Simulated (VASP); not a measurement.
# CsH2C3BrO3 (P2_1/c) in VASP: single point with PBE

Aim: the single point of CsH2C3BrO3 with PBE.

Everything below comes from runs of VASP 6.6.1. Logs are shortened: lines on timing, memory, paths and dates and some standing lists are left out, and cuts for length are marked.

## 1. The cell of the first run

The structure is monoclinic, space group P2_1/c (No. 14). The conventional cell has a = 4.338 Å, b = 9.704 Å, c = 15.308 Å, α = 90.00°, β = 100.58°, γ = 90.00°. Within 4.6 Å of Cs (site symmetry 1) lie 8 H at 2.72 to 4.03 Å and 9 O at 3.04 to 4.25 Å and 7 C at 3.77 to 4.55 Å and 3 Br at 3.81 to 4.31 Å and 2 Cs at 4.34 Å. Within 2.5 Å of Br (site symmetry 1) lie 1 C at 1.90 Å. O (site symmetry 1) has 2 H at 0.95 Å within 1.3 Å. Within 1.6 Å of O (site symmetry 1) lie 1 C at 1.22 Å. O (site symmetry 1) has 1 C at 1.24 Å within 1.7 Å. Within 1.6 Å of C (site symmetry 1) lie 1 O at 1.22 Å and 2 C at 1.40 to 1.55 Å. Within 2.0 Å of C (site symmetry 1) lie 2 C at 1.40 Å and 1 Br at 1.90 Å. C (site symmetry 1) has 1 O at 1.24 Å and 2 C at 1.40 to 1.55 Å within 1.7 Å.

## 2. Single point, PBE

INCAR

```
ALGO = Normal
EDIFF = 1E-7
ENCUT = 520
GGA = PE
ISIF = 2
ISMEAR = -1
KPAR = 4
LASPH = T
LCHARG = F
LREAL = Auto
LWAVE = F
NBANDS = 122
NELM = 100
PREC = Accurate
SIGMA = 0.02
```

KPOINTS

```
k-points
0
Gamma
  6 2 2
```

POSCAR

```
CsH2C3BrO3
1.0
    4.3380000000      0.0000000000      0.0000000000
    0.0000000000      9.7036000000      0.0000000000
   -2.8113316437      0.0000000000     15.0480558153
Cs Br O C H
4 4 12 12 8
Direct
    0.8919900000      0.6593200000      0.1988300000
    0.1080100000      0.1593200000      0.3011700000
    0.1080100000      0.3406800000      0.8011700000
    0.8919900000      0.8406800000      0.6988300000
    0.2336400000      0.6783400000      0.9872400000
    0.7663600000      0.1783400000      0.5127600000
    0.7663600000      0.3216600000      0.0127600000
    0.2336400000      0.8216600000      0.4872400000
    0.3670000000      0.4309000000      0.1930000000
    0.6330000000      0.9309000000      0.3070000000
    0.6330000000      0.5691000000      0.8070000000
    0.3670000000      0.0691000000      0.6930000000
    0.4899000000      0.8553000000      0.8498000000
    0.5101000000      0.3553000000      0.6502000000
    0.5101000000      0.1447000000      0.1502000000
    0.4899000000      0.6447000000      0.3498000000
    0.2992000000      0.8870000000      0.1408000000
    0.7008000000      0.3870000000      0.3592000000
    0.7008000000      0.1130000000      0.8592000000
    0.2992000000      0.6130000000      0.6408000000
    0.4889000000      0.9152000000      0.9199000000
    0.5111000000      0.4152000000      0.5801000000
    0.5111000000      0.0848000000      0.0801000000
    0.4889000000      0.5848000000      0.4199000000
    0.3844000000      0.8626000000      0.9944000000
    0.6156000000      0.3626000000      0.5056000000
    0.6156000000      0.1374000000      0.0056000000
    0.3844000000      0.6374000000      0.4944000000
    0.3798000000      0.9353000000      0.0732000000
    0.6202000000      0.4353000000      0.4268000000
    0.6202000000      0.0647000000      0.9268000000
    0.3798000000      0.5647000000      0.5732000000
    0.4080000000      0.3820000000      0.2480000000
    0.5920000000      0.8820000000      0.2520000000
    0.5920000000      0.6180000000      0.7520000000
    0.4080000000      0.1180000000      0.7480000000
    0.3910000000      0.3620000000      0.1510000000
    0.6090000000      0.8620000000      0.3490000000
    0.6090000000      0.6380000000      0.8490000000
    0.3910000000      0.1380000000      0.6510000000
```

Potentials or basis: VASP PAW PBE potentials, release 64 (Cs_sv, Br, O, C, H).

Launch:

```
cat potpaw_PBE.64/Cs_sv/POTCAR potpaw_PBE.64/Br/POTCAR potpaw_PBE.64/O/POTCAR potpaw_PBE.64/C/POTCAR potpaw_PBE.64/H/POTCAR > POTCAR
mpirun -np 4 vasp_std > vasp.out
```

OUTCAR:

```text
EDIFF = 1E-7
   ENCUT = 520
   GGA = PE
   ISIF = 2
   ISMEAR = -1
   LASPH = T
   LREAL = Auto
   NELM = 100
   PREC = Accurate

 ion  position               nearest neighbor table
   1  0.892  0.659  0.199-
   2  0.108  0.159  0.301-
   3  0.108  0.341  0.801-
   4  0.892  0.841  0.699-
   5  0.234  0.678  0.987-  25 1.90
   6  0.766  0.178  0.513-  26 1.90
   7  0.766  0.322  0.013-  27 1.90
   8  0.234  0.822  0.487-  28 1.90
   9  0.367  0.431  0.193-  37 0.95  33 0.95
  10  0.633  0.931  0.307-  38 0.95  34 0.95
  11  0.633  0.569  0.807-  39 0.95  35 0.95
  12  0.367  0.069  0.693-  40 0.95  36 0.95
  13  0.490  0.855  0.850-  21 1.22
  14  0.510  0.355  0.650-  22 1.22
  15  0.510  0.145  0.150-  23 1.22
  16  0.490  0.645  0.350-  24 1.22
  17  0.299  0.887  0.141-  29 1.24
  18  0.701  0.387  0.359-  30 1.24
  19  0.701  0.113  0.859-  31 1.24
  20  0.299  0.613  0.641-  32 1.24
  21  0.489  0.915  0.920-  13 1.22  25 1.40  31 1.55
  22  0.511  0.415  0.580-  14 1.22  26 1.40  32 1.55
  23  0.511  0.085  0.080-  15 1.22  27 1.40  29 1.55
  24  0.489  0.585  0.420-  16 1.22  28 1.40  30 1.55
  25  0.384  0.863  0.994-  21 1.40  29 1.40   5 1.90
  26  0.616  0.363  0.506-  22 1.40  30 1.40   6 1.90
  27  0.616  0.137  0.006-  23 1.40  31 1.40   7 1.90
  28  0.384  0.637  0.494-  24 1.40  32 1.40   8 1.90
  29  0.380  0.935  0.073-  17 1.24  25 1.40  23 1.55
  30  0.620  0.435  0.427-  18 1.24  26 1.40  24 1.55
  31  0.620  0.065  0.927-  19 1.24  27 1.40  21 1.55
  32  0.380  0.565  0.573-  20 1.24  28 1.40  22 1.55
  33  0.408  0.382  0.248-   9 0.95
  34  0.592  0.882  0.252-  10 0.95
  35  0.592  0.618  0.752-  11 0.95
  36  0.408  0.118  0.748-  12 0.95
  37  0.391  0.362  0.151-   9 0.95
  38  0.609  0.862  0.349-  10 0.95
  39  0.609  0.638  0.849-  11 0.95
  40  0.391  0.138  0.651-  12 0.95

  LATTYP: Found a simple monoclinic cell.
 ALAT       =     4.3380000000
 B/A-ratio  =     2.2368833564
 C/A-ratio  =     3.4866989396
 COS(beta)  =    -0.1009347488

  Lattice vectors:

 A1 = (   4.3380000000,   0.0000000000,   0.0000000000)
 A2 = (   0.0000000000,  -9.7036000000,   0.0000000000)
 A3 = (  -1.5266683563,   0.0000000000, -15.0480558153)

Analysis of symmetry for initial positions (statically):
=====================================================================
 Subroutine PRICEL returns:
 Original cell was already a primitive cell.

 Routine SETGRP: Setting up the symmetry group for a
 simple monoclinic supercell.

 Subroutine GETGRP returns: Found  4 space group operations
 (whereof  2 operations were pure point group operations)
 out of a pool of  4 trial point group operations.

The static configuration has the point symmetry S_2 .
 The point group associated with its full space group is C_2h.

Analysis of symmetry for dynamics (positions and initial velocities):
=====================================================================
 Subroutine PRICEL returns:
 Original cell was already a primitive cell.

 Routine SETGRP: Setting up the symmetry group for a
 simple monoclinic supercell.

 Subroutine GETGRP returns: Found  4 space group operations
 (whereof  2 operations were pure point group operations)
 out of a pool of  4 trial point group operations.

The dynamic configuration has the point symmetry S_2 .
 The point group associated with its full space group is C_2h.

 Subroutine INISYM returns: Found  4 space group operations
 (whereof  2 operations are pure point group operations),
 and found     1 'primitive' translations

----------------------------------------------------------------------------------------

                                     Primitive cell

  volume of cell :     633.4361

  direct lattice vectors                    reciprocal lattice vectors
     4.338000000  0.000000000  0.000000000     0.230520977  0.000000000  0.043066754
     0.000000000  9.703600000  0.000000000     0.000000000  0.103054536  0.000000000
    -2.811331644  0.000000000 15.048055815     0.000000000  0.000000000  0.066453767

  length of vectors
     4.338000000  9.703600000 15.308414988     0.234509416  0.103054536  0.066453767

  position of ions in fractional coordinates (direct lattice)
     0.891990000  0.659320000  0.198830000
     0.108010000  0.159320000  0.301170000
     0.108010000  0.340680000  0.801170000
     0.891990000  0.840680000  0.698830000
     0.233640000  0.678340000  0.987240000
     0.766360000  0.178340000  0.512760000
[... 32 lines left out ...]
     0.609000000  0.638000000  0.849000000
     0.391000000  0.138000000  0.651000000

  ion indices of the primitive-cell ions
   primitive index   ion index
                 1           1
                 2           2
                 3           3
                 4           4
                 5           5
                 6           6
[... 32 lines left out ...]
                39          39
                40          40

----------------------------------------------------------------------------------------

 KPOINTS: k-points

Automatic generation of k-mesh.
 Grid dimensions read from file:
 generate k-points for:    6    2    2

 Generating k-lattice:

  Cartesian coordinates                     Fractional coordinates (reciprocal lattice)
     0.038420163  0.000000000  0.007177792     0.166666667  0.000000000  0.000000000
     0.000000000  0.051527268  0.000000000     0.000000000  0.500000000  0.000000000
     0.000000000  0.000000000  0.033226884     0.000000000  0.000000000  0.500000000

  Length of vectors
     0.039084903  0.051527268  0.033226884

  Shift w.r.t. Gamma in fractional coordinates (k-lattice)
     0.000000000  0.000000000  0.000000000

 Subroutine IBZKPT returns following result:
 ===========================================

 Found     16 irreducible k-points:

 Following reciprocal coordinates:
            Coordinates               Weight
  0.000000  0.000000  0.000000      1.000000
  0.166667  0.000000  0.000000      2.000000
  0.333333  0.000000  0.000000      2.000000
  0.500000  0.000000 -0.000000      1.000000
  0.000000  0.500000  0.000000      1.000000
  0.166667  0.500000  0.000000      2.000000
[... 8 lines left out ...]
  0.333333  0.500000  0.500000      2.000000
  0.500000  0.500000  0.500000      1.000000
   k-points           NKPTS =     16   k-points in BZ     NKDIM =     16   number of bands    NBANDS=    122
   number of dos      NEDOS =    301   number of ions     NIONS =     40
   total plane-waves  NPLWV = 276480
   dimension x,y,z NGX =    32 NGY =   72 NGZ =  120
   dimension x,y,z NGXF=    64 NGYF=  144 NGZF=  240
   ions per type =               4   4  12  12   8
   NGX,Y,Z   is equivalent  to a cutoff of  12.26, 12.34, 13.03 a.u.
   NGXF,Y,Z  is equivalent  to a cutoff of  24.53, 24.67, 26.06 a.u.
 SYSTEM =  unknown system
   PREC   = accura    normal or accurate (medium, high low for compatibility)
   ISTART =      0    job   : 0-new  1-cont  2-samecut
   ICHARG =      2    charge: 1-file 2-atom 10-const
   ISPIN  =      1    spin polarized calculation?
   LNONCOLLINEAR =      F non collinear calculations
   LSORBIT =      F    spin-orbit coupling
   LASPH  =      T    aspherical Exc in radial PAW
   ENCUT  =  520.0 eV  38.22 Ry    6.18 a.u.   8.07 18.04 28.46*2*pi/ulx,y,z
   NELM   =    100;   NELMIN=  2; NELMDL= -5     # of ELM steps
   EDIFF  = 0.1E-06   stopping-criterion for ELM
   LREAL  =      T    real-space projection
   EDIFFG = 0.1E-05   stopping-criterion for IOM
   NSW    =      0    number of steps for IOM
   IBRION =     -1    ionic relax: 0-MD 1-quasi-New 2-CG
   NFREE  =      0    steps in history (QN), initial steepest desc. (CG)
   ISIF   =      2    stress and relaxation
   ISYM   =      2    0-nonsym 1-usesym 2-fastsym
   POTIM  = 0.5000    time-step for ionic-motion
   TEBEG  =    0.0;   TEEND  =   0.0 temperature during run
   PSTRESS=    0.0 pullay stress
   NELECT =     192.0000    total number of electrons
   NUPDOWN=      -1.0000    fix difference up-down
   EMIN   =  10.00;   EMAX   =-10.00  energy-range for DOS
   EFERMI =   0.00;   METHOD = LEGACY
   ISMEAR =    -1;   SIGMA  =   0.02  broadening in eV -4-tet -1-fermi 0-gaus
   EFERMI_NEDOS =   21; number of points for ismear=-14 and -15
   IALGO  =     38    algorithm
   IMIX   =      4    mixing-type and parameters
     AMIX     =   0.40;   BMIX     =  1.00
     AMIX_MAG =   1.60;   BMIX_MAG =  1.00
  volume/ion in A,a.u.               =      15.84       106.87
  Fermi-wavevector in a.u.,A,eV,Ry     =   1.099700  2.078132 16.454076  1.209340
  Thomas-Fermi vector in A             =   2.236099
   LORBIT       =      0    0 simple, 1 ext, 2 COOP (PROOUT), +10 PAW based schemes
   GGA     = PE    functional components
   LHFCALC =     F    Hartree Fock is set to
   AEXX    =    0.0000 exact exchange contribution
   IVDW    =     0    specifies the selected vdW correction
   LEPSILON=     F    determine dielectric tensor
   LRPA    =     F    only Hartree local field effects (RPA)
 non-spin polarized calculation
  energy-cutoff  :      520.00
  volume of cell :      633.44
 maximum number of plane-waves:     17104
   NGX = 17   NGY = 37   NGZ = 57

 number of electron     191.9999972 magnetization

 Free energy of the ion-electron system (eV)
  ---------------------------------------------------
  ext. energy  EPLUGINS =         0.00000000
  ---------------------------------------------------
  free energy    TOTEN  =      -238.02727114 eV

  energy without entropy =     -238.02727114  energy(sigma->0) =     -238.02727114

 E-fermi :   1.1019     XC(G=0):  -8.2701

 val. band max:        0.6301066171   @ k =   0.5000   0.5000  -0.0000
 cond. band min:       2.1979072616   @ k =   0.0000   0.0000   0.0000
 fundamental gap:      1.5678006444
 Fermi energy:         1.1018744085

 k-point     1 :       0.0000    0.0000    0.0000
  band No.  band energies     occupation
      1     -20.9802      2.00000
      2     -20.9429      2.00000
      3     -20.8741      2.00000
      4     -20.8317      2.00000
      5     -20.1692      2.00000
      6     -20.1210      2.00000
[... 100 lines left out ...]
    107       5.3479      0.00000
    108       5.7375      0.00000
[... 1663 lines left out ...]
    107       6.5025      0.00000
    108       6.5025      0.00000
 [bands above 108 left out]

------------------------ aborting loop because EDIFF is reached ----------------------------------------

  FORCE on cell =-STRESS in cart. coord.  units (eV):
  Direction    XX          YY          ZZ          XY          YZ          ZX
  --------------------------------------------------------------------------------------
  -------------------------------------------------------------------------------------
  Total        6.8652481     18.1608875     30.6638050      0.0000000      0.0000000     -5.8136868
  in kB       17.3645683     45.9351166     77.5592857      0.0000000      0.0000000    -14.7048090
  external PRESSURE =      46.9529902 kB  Pullay stress =       0.0000000 kB

 VOLUME and BASIS-vectors are now :
 -----------------------------------------------------------------------------
  energy-cutoff  :      520.00
  volume of cell :      633.44
      direct lattice vectors                 reciprocal lattice vectors
     4.338000000  0.000000000  0.000000000     0.230520977  0.000000000  0.043066754
     0.000000000  9.703600000  0.000000000     0.000000000  0.103054536  0.000000000
    -2.811331644  0.000000000 15.048055815     0.000000000  0.000000000  0.066453767

 POSITION                                       TOTAL-FORCE (eV/Angst)
 -----------------------------------------------------------------------------------
      3.31048      6.39778      2.99200         0.039972     -0.279400      0.012520
     -0.37814      1.54598      4.53202        -0.039972     -0.279400     -0.012520
     -1.78381      3.30582     12.05605        -0.039972      0.279400     -0.012520
      1.90481      8.15762     10.51603         0.039972      0.279400      0.012520
     -1.76193      6.58234     14.85604        -0.095983     -0.427383     -0.008374
      1.88293      1.73054      7.71604         0.095983     -0.427383      0.008374
[... 32 lines left out ...]
      0.25502      6.19090     12.77580        -0.424644      1.184641      1.300839
     -0.13402      1.33910      9.79628         0.424644      1.184641     -1.300839
 -----------------------------------------------------------------------------------
    total drift:                               -0.000000      0.000000     -0.000000

  FREE ENERGIE OF THE ION-ELECTRON SYSTEM (eV)
  ---------------------------------------------------
  free  energy   TOTEN  =      -238.0272711445 eV

  energy  without entropy=     -238.0272711445  energy(sigma->0) =     -238.02727114
```

It took 15 min on 4 MPI ranks of AMD EPYC 7R43 (Zen 3), shared host; peak memory 1.1 GiB.

Results:

```
Free energy            : -238.0273 eV
Pressure               : 4.7 GPa
Largest force          : 2.614 eV/Å
Band gap on the k mesh : 1.57 eV (least direct gap 1.64 eV)
```

Forces on the atoms (eV/Å):
```
Cs   0.040 -0.279  0.013
Cs  -0.040 -0.279 -0.013
Cs  -0.040  0.279 -0.013
Cs   0.040  0.279  0.013
Br  -0.096 -0.427 -0.008
Br   0.096 -0.427  0.008
Br   0.096  0.427  0.008
Br  -0.096  0.427 -0.008
O   -0.671  1.429 -0.279
O    0.671  1.429  0.279
O    0.671 -1.429  0.279
O   -0.671 -1.429 -0.279
O    0.387 -1.426 -2.155
O   -0.387 -1.426  2.155
O   -0.387  1.426  2.155
O    0.387  1.426 -2.155
O   -0.682 -0.562  0.963
O    0.682 -0.562 -0.963
O    0.682  0.562 -0.963
O   -0.682  0.562  0.963
C   -0.033  1.271  1.727
C    0.033  1.271 -1.727
C    0.033 -1.271 -1.727
C   -0.033 -1.271  1.727
C   -0.295 -0.009  0.201
C    0.295 -0.009 -0.201
C    0.295  0.009 -0.201
C   -0.295  0.009  0.201
C    0.877  0.164 -0.846
C   -0.877  0.164  0.846
C   -0.877 -0.164  0.846
C    0.877 -0.164 -0.846
H    0.560  0.087  1.267
H   -0.560  0.087 -1.267
H   -0.560 -0.087 -1.267
H    0.560 -0.087  1.267
H    0.425 -1.185 -1.301
H   -0.425 -1.185  1.301
H   -0.425  1.185  1.301
H    0.425  1.185 -1.301
```

Caveat: the stress differs along the axes, from 2 to 8 GPa; spin-orbit coupling is left out, which moves the levels of the heavy elements; forces of over 1 eV/Å act on the atoms, so gaps and moduli don't describe the material at rest.
